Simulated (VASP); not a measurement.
## MgCu2: accuracy against cost in the speed settings and number of MPI ranks

Aim: find what the speed settings and number of MPI ranks change for MgCu2, and what they cost. The series runs use LDA. The speed settings tried: KPAR = 1, NCORE = 1; KPAR = 1, NCORE = 2; KPAR = 1, NCORE = 8; KPAR = 2, NCORE = 1; KPAR = 2, NCORE = 4; KPAR = 8, NCORE = 1; LREAL = Auto; NSIM = 1; NSIM = 8; ALGO = Fast; ISYM = 0; PREC = Normal; LPLANE = .FALSE.. The number of MPI ranks tried: 1 ranks; 2 ranks; 4 ranks; 8 ranks. The start is a cell from a database of measured crystal structures.

Method: LDA; plane waves and PAW (Mg, Cu), in VASP 6.6.1.

Report form: the programs' logs are mostly left out.

The database entry behind the starting cell differs from later determinations by our own check (0.1 to 0.3 % short, probably kX units), so it need not match the best structure at ambient conditions.

## (1) Starting point

It takes space group Fd-3m (No. 227, cubic). The conventional cell has a = 7.021 Å, b = 7.021 Å, c = 7.021 Å, α = 90.00°, β = 90.00°, γ = 90.00°. Nearest to Mg lie 12 Cu at 2.91 Å and 4 Mg at 3.04 Å. Cu has 6 Cu at 2.48 Å and 6 Mg at 2.91 Å nearest. Farther neighbours are not listed.

As a file:

```
Mg Cu
1.0
     0.00000    3.51050    3.51050
     3.51050    0.00000    3.51050
     3.51050    3.51050    0.00000
Mg Cu
2 4
Direct
  0.00000 0.00000 0.00000
  0.25000 0.25000 0.25000
  0.62500 0.62500 0.62500
  0.12500 0.62500 0.62500
  0.62500 0.62500 0.12500
  0.62500 0.12500 0.62500
```

## (2) Speed settings: KPAR = 1, NCORE = 1

KPAR splits the ranks over k-points and NCORE shares a band among ranks; these and NSIM or LPLANE change the time, not the physics, while LREAL, PREC, ALGO and ISYM can move both. LDA, the lowest rung, knows the local density alone.

INCAR

```
SYSTEM = MgCu2
PREC = Accurate
ENCUT = 400
EDIFF = 1E-06
NELM = 100
ISMEAR = -1
SIGMA = 0.05
LREAL = .FALSE.
ALGO = Normal
GGA = CA
NBANDS = 30
LASPH = .TRUE.
LORBIT = 11
LWAVE = .FALSE.
LCHARG = .FALSE.
KPAR = 1
NCORE = 1
ISIF = 2
```

POSCAR

```
MgCu2
1.0
    0.0000000000      3.5105000000      3.5105000000
    3.5105000000      0.0000000000      3.5105000000
    3.5105000000      3.5105000000      0.0000000000
Mg Cu
2 4
Direct
    0.0000000000      0.0000000000      0.0000000000
    0.2500000000      0.2500000000      0.2500000000
    0.6250000000      0.6250000000      0.6250000000
    0.1250000000      0.6250000000      0.6250000000
    0.6250000000      0.6250000000      0.1250000000
    0.6250000000      0.1250000000      0.6250000000
```

KPOINTS

```
Automatic mesh
0
Gamma
6 6 6
0 0 0
```

Potentials, in the order of the species: Mg and Cu (PBE family, release 64).

Command:

```bash
$ mpirun -np 8 vasp_std
```

Run time: 2.8 s. Hardware: 8 MPI ranks of Intel Xeon 6975P-C (Granite Rapids), shared host; peak memory 0.88 GiB.

The k-mesh is coarse for a metal. The PAW data sets were made with PBE, though LDA sets exist; this is a small mismatch.

Numbers from this step:

* electronic steps: 14
* electrons: 48
* bands: 32
* irreducible k points: 16
* symmetry operations: 48
* free energy (TOTEN): -23.17 eV
* energy at zero smearing: -23.15 eV
* Fermi energy: 5.236 eV
* pressure: -7.409 GPa
* metallic: yes

The series starts at -3.8583 eV an atom and -7.41 GPa, after 14 cycles in 2.8 s.

## (3) Speed settings: KPAR = 1, NCORE = 2

INCAR, as its differences from that of step 2:

```diff
@@ -16,3 +16,3 @@
 KPAR = 1
-NCORE = 1
+NCORE = 2
 ISIF = 2
```

POSCAR is that of step 2.

KPOINTS is that of step 2.

Command:

```bash
$ mpirun -np 8 vasp_std
```

It took 3 s on 8 MPI ranks; peak memory 0.87 GiB; 19 s of CPU time.

Against the first of the series the energy stays within 0.01 meV an atom and the pressure within 0.01 GPa, after 14 cycles in 3 s.

## (4) Speed settings: KPAR = 1, NCORE = 8

INCAR, as its differences from that of step 3:

```diff
@@ -16,3 +16,3 @@
 KPAR = 1
-NCORE = 2
+NCORE = 8
 ISIF = 2
```

POSCAR is that of step 3.

KPOINTS is that of step 3.

Command:

```bash
$ mpirun -np 8 vasp_std
```

Wall time 2.8 s (8 MPI ranks); peak memory 0.81 GiB.

Against the first of the series the energy stays within 0.01 meV an atom; the pressure moves by +0.06 GPa, after 14 cycles in 2.8 s.

## (5) Speed settings: KPAR = 2, NCORE = 1

INCAR, as its differences from that of step 4:

```diff
@@ -15,4 +15,4 @@
 LCHARG = .FALSE.
-KPAR = 1
-NCORE = 8
+KPAR = 2
+NCORE = 1
 ISIF = 2
```

POSCAR is that of step 4.

KPOINTS is that of step 4.

Command:

```bash
$ mpirun -np 8 vasp_std
```

The job ended after 2.6 s (8 MPI ranks; peak memory 0.99 GiB; 16 s of CPU time).

Against the first of the series the energy stays within 0.01 meV an atom and the pressure within 0.01 GPa, after 14 cycles in 2.6 s.

## (6) Speed settings: KPAR = 2, NCORE = 4

INCAR, as its differences from that of step 5:

```diff
@@ -16,3 +16,3 @@
 KPAR = 2
-NCORE = 1
+NCORE = 4
 ISIF = 2
```

POSCAR is that of step 5.

KPOINTS is that of step 5.

Command:

```bash
$ mpirun -np 8 vasp_std
```

Wall time 2.6 s (8 MPI ranks); peak memory 0.96 GiB; 16 s of CPU time.

Against the first of the series the energy stays within 0.01 meV an atom; the pressure moves by +0.06 GPa, after 14 cycles in 2.6 s.

## (7) Speed settings: KPAR = 8, NCORE = 1

INCAR, as its differences from that of step 6:

```diff
@@ -15,4 +15,4 @@
 LCHARG = .FALSE.
-KPAR = 2
-NCORE = 4
+KPAR = 8
+NCORE = 1
 ISIF = 2
```

POSCAR is that of step 6.

KPOINTS is that of step 6.

Command:

```bash
$ mpirun -np 8 vasp_std
```

Run time: 2.8 s. Hardware: 8 MPI ranks; peak memory 1.4 GiB; 18 s of CPU time.

Against the first of the series the energy stays within 0.01 meV an atom; the pressure moves by +0.06 GPa, after 14 cycles in 2.8 s.

## (8) Speed settings: LREAL = Auto

INCAR, as its differences from that of step 7:

```diff
@@ -7,3 +7,3 @@
 SIGMA = 0.05
-LREAL = .FALSE.
+LREAL = Auto
 ALGO = Normal
@@ -16,3 +16,2 @@
 KPAR = 8
-NCORE = 1
 ISIF = 2
```

POSCAR is that of step 7.

KPOINTS is that of step 7.

Command:

```bash
$ mpirun -np 8 vasp_std
```

Elapsed: 3.8 s, on 8 MPI ranks; peak memory 1.3 GiB; 26 s of CPU time.

Against the first of the series the energy moves by -0.31 meV an atom and the pressure by +0.07 GPa, after 14 cycles in 3.8 s.

## (9) Speed settings: NSIM = 1

INCAR, as its differences from that of step 8:

```diff
@@ -7,3 +7,3 @@
 SIGMA = 0.05
-LREAL = Auto
+LREAL = .FALSE.
 ALGO = Normal
@@ -17 +17,2 @@
 ISIF = 2
+NSIM = 1
```

POSCAR is that of step 8.

KPOINTS is that of step 8.

Command:

```bash
$ mpirun -np 8 vasp_std
```

Run time: 2.6 s. Hardware: 8 MPI ranks; peak memory 1.2 GiB.

Against the first of the series the energy stays within 0.01 meV an atom; the pressure moves by -0.11 GPa, after 14 cycles in 2.6 s.

## (10) Speed settings: NSIM = 8

INCAR, as its differences from that of step 9:

```diff
@@ -17,2 +17,2 @@
 ISIF = 2
-NSIM = 1
+NSIM = 8
```

POSCAR is that of step 9.

KPOINTS is that of step 9.

Command:

```bash
$ mpirun -np 8 vasp_std
```

The job ended after 3 s (8 MPI ranks; peak memory 1.4 GiB; 20 s of CPU time).

Against the first of the series the energy stays within 0.01 meV an atom; the pressure moves by +0.17 GPa, after 14 cycles in 3 s.

## (11) Speed settings: ALGO = Fast

INCAR, as its differences from that of step 10:

```diff
@@ -8,3 +8,3 @@
 LREAL = .FALSE.
-ALGO = Normal
+ALGO = Fast
 GGA = CA
@@ -17,2 +17 @@
 ISIF = 2
-NSIM = 8
```

POSCAR is that of step 10.

KPOINTS is that of step 10.

Command:

```bash
$ mpirun -np 8 vasp_std
```

The job ended after 3 s (8 MPI ranks; peak memory 1.3 GiB; 20 s of CPU time).

Against the first of the series the energy stays within 0.01 meV an atom; the pressure moves by -0.49 GPa, after 17 cycles in 3 s.

## (12) Speed settings: ISYM = 0

INCAR, as its differences from that of step 11:

```diff
@@ -8,3 +8,3 @@
 LREAL = .FALSE.
-ALGO = Fast
+ALGO = Normal
 GGA = CA
@@ -17 +17,2 @@
 ISIF = 2
+ISYM = 0
```

POSCAR is that of step 11.

KPOINTS is that of step 11.

Command:

```bash
$ mpirun -np 8 vasp_std
```

Run time: 11 s. Hardware: 8 MPI ranks; peak memory 2.2 GiB; 84 s of CPU time.

Against the first of the series the energy stays within 0.01 meV an atom; the pressure moves by +0.21 GPa, after 16 cycles in 11 s.

## (13) Speed settings: PREC = Normal

INCAR, as its differences from that of step 12:

```diff
@@ -1,3 +1,3 @@
 SYSTEM = MgCu2
-PREC = Accurate
+PREC = Normal
 ENCUT = 400
@@ -17,2 +17 @@
 ISIF = 2
-ISYM = 0
```

POSCAR is that of step 12.

KPOINTS is that of step 12.

Command:

```bash
$ mpirun -np 8 vasp_std
```

It took 2 s on 8 MPI ranks; peak memory 1.1 GiB; 12 s of CPU time.

Against the first of the series the energy moves by -0.19 meV an atom and the pressure by +0.04 GPa, after 14 cycles in 2 s.

## (14) Speed settings: LPLANE off

INCAR, as its differences from that of step 13:

```diff
@@ -1,3 +1,3 @@
 SYSTEM = MgCu2
-PREC = Normal
+PREC = Accurate
 ENCUT = 400
@@ -17 +17,2 @@
 ISIF = 2
+LPLANE = .FALSE.
```

POSCAR is that of step 13.

KPOINTS is that of step 13.

Command:

```bash
$ mpirun -np 8 vasp_std
```

Elapsed: 2.8 s, on 8 MPI ranks; peak memory 1.3 GiB.

Against the first of the series the energy stays within 0.01 meV an atom; the pressure moves by +0.06 GPa, after 14 cycles in 2.8 s.

## (15) The speed settings series as a table

This step: convergence of LDA results with the speed; plane waves and PAW (VASP 6.6.1).

Derived from the runs above.

Differences are taken from the run with PREC = Normal. Results of the series, by row:

```
            setting     status  energy less the reference (meV/atom)  pressure (GPa)  SCF cycles  wall time (s)
KPAR = 1, NCORE = 1  converged                                0.1862          -7.409          14            2.8
KPAR = 1, NCORE = 2  converged                                0.1862          -7.409          14              3
KPAR = 1, NCORE = 8  converged                                 0.186          -7.346          14            2.8
KPAR = 2, NCORE = 1  converged                                0.1862          -7.409          14            2.6
KPAR = 2, NCORE = 4  converged                                 0.186          -7.346          14            2.6
KPAR = 8, NCORE = 1  converged                                 0.186          -7.346          14            2.8
       LREAL = Auto  converged                               -0.1203          -7.337          14            3.8
           NSIM = 1  converged                                0.1866          -7.523          14            2.6
           NSIM = 8  converged                                0.1856          -7.238          14              3
        ALGO = Fast  converged                                0.1864          -7.898          17              3
           ISYM = 0  converged                                0.1853          -7.203          16             11
      PREC = Normal  converged                                     0          -7.371          14              2
   LPLANE = .FALSE.  converged                                 0.186          -7.346          14            2.8
```

## (16) Number of MPI ranks: 1 ranks

This step: LDA; plane waves and PAW (Mg, Cu) (VASP 6.6.1).

The same run on more MPI ranks shows how well it scales.

INCAR, as its differences from that of step 14:

```diff
@@ -15,4 +15,2 @@
 LCHARG = .FALSE.
-KPAR = 8
 ISIF = 2
-LPLANE = .FALSE.
```

POSCAR is that of step 14.

KPOINTS is that of step 14.

Command:

```bash
$ mpirun -np 1 vasp_std
```

Run time: 11 s. Hardware: 1 MPI rank; peak memory 0.16 GiB.

The series starts at -3.8583 eV an atom and -7.35 GPa, after 14 cycles in 11 s.

## (17) Number of MPI ranks: 2 ranks

INCAR, as its differences from that of step 16:

```diff
@@ -15,2 +15,3 @@
 LCHARG = .FALSE.
+KPAR = 2
 ISIF = 2
```

POSCAR is that of step 16.

KPOINTS is that of step 16.

Command:

```bash
$ mpirun -np 2 vasp_std
```

Wall time 6 s (2 MPI ranks); peak memory 0.3 GiB.

Against the first of the series the energy stays within 0.01 meV an atom and the pressure within 0.01 GPa, after 14 cycles in 6 s.

## (18) Number of MPI ranks: 4 ranks

INCAR, as its differences from that of step 17:

```diff
@@ -15,3 +15,3 @@
 LCHARG = .FALSE.
-KPAR = 2
+KPAR = 4
 ISIF = 2
```

POSCAR is that of step 17.

KPOINTS is that of step 17.

Command:

```bash
$ mpirun -np 4 vasp_std
```

It took 3.8 s on 4 MPI ranks; peak memory 0.62 GiB; 14 s of CPU time.

Against the first of the series the energy stays within 0.01 meV an atom and the pressure within 0.01 GPa, after 14 cycles in 3.8 s.

## (19) Number of MPI ranks: 8 ranks

INCAR, as its differences from that of step 18:

```diff
@@ -15,3 +15,3 @@
 LCHARG = .FALSE.
-KPAR = 4
+KPAR = 8
 ISIF = 2
```

POSCAR is that of step 18.

KPOINTS is that of step 18.

Command:

```bash
$ mpirun -np 8 vasp_std
```

Elapsed: 2.8 s, on 8 MPI ranks; peak memory 1.4 GiB; 18 s of CPU time.

Against the first of the series the energy stays within 0.01 meV an atom and the pressure within 0.01 GPa, after 14 cycles in 2.8 s.

## (20) The number of MPI ranks series as a table

This step: convergence of LDA results with the layout; plane waves and PAW (VASP 6.6.1).

No new run; the numbers come from the runs before.

Differences are taken from the run with 1 ranks. Results of the series, by row:

```
setting     status  energy less the reference (meV/atom)  pressure (GPa)  SCF cycles  wall time (s)
1 ranks  converged                                     0          -7.346          14           10.6
2 ranks  converged                                     0          -7.346          14              6
4 ranks  converged                                     0          -7.346          14            3.8
8 ranks  converged                                     0          -7.346          14            2.8
```

## (21) Outcome

```yaml
fastest_of_the_speed_settings: PREC = Normal (2 s)
slowest_of_the_speed_settings: ISYM = 0 (11 s)
spread_of_the_pressure_over_the_speed_settings: 0.695 GPa
spread_of_the_energy_over_the_speed_settings: 0.307 meV/atom
wall_time_from_fewest_to_most_ranks: 11 s to 2.8 s
```

What this shows: Among the speed settings, NSIM = 1 moves the energy most against PREC = Normal (+0.2 meV an atom), and ALGO = Fast the pressure (-0.53 GPa). No setting beats the 2 s of PREC = Normal by a fifth or more; the slowest converged run is ISYM = 0, at 11 s. On a shared host such times are rough. On 8 ranks the run uses the cores at 47 % of the efficiency of 1. Going from 1 ranks to 8 ranks shortens the run by a factor of 3.8; on a shared host such times are rough. Forces vanish by symmetry in this cell, so the series can't test them.

[Lines on the potential files, build, host, timing and source positions are cut from VASP's logs without a mark.]

[Logs are printed without paths, hosts, clocks, repeated set-up lines and the standing remarks that a program may print on its own settings, such as how far it seeks lower states.]

[Hosts, paths, dates, database ids (printed as entryN), source tags and the programs' standing remarks are cut or masked in the printed files.]

[A measured line is paired with the nearest computed mode of its activity, which favours agreement.]

[In band tables of VASP the shares of atoms and orbitals are scaled to a sum of 1 inside the atoms' spheres.]
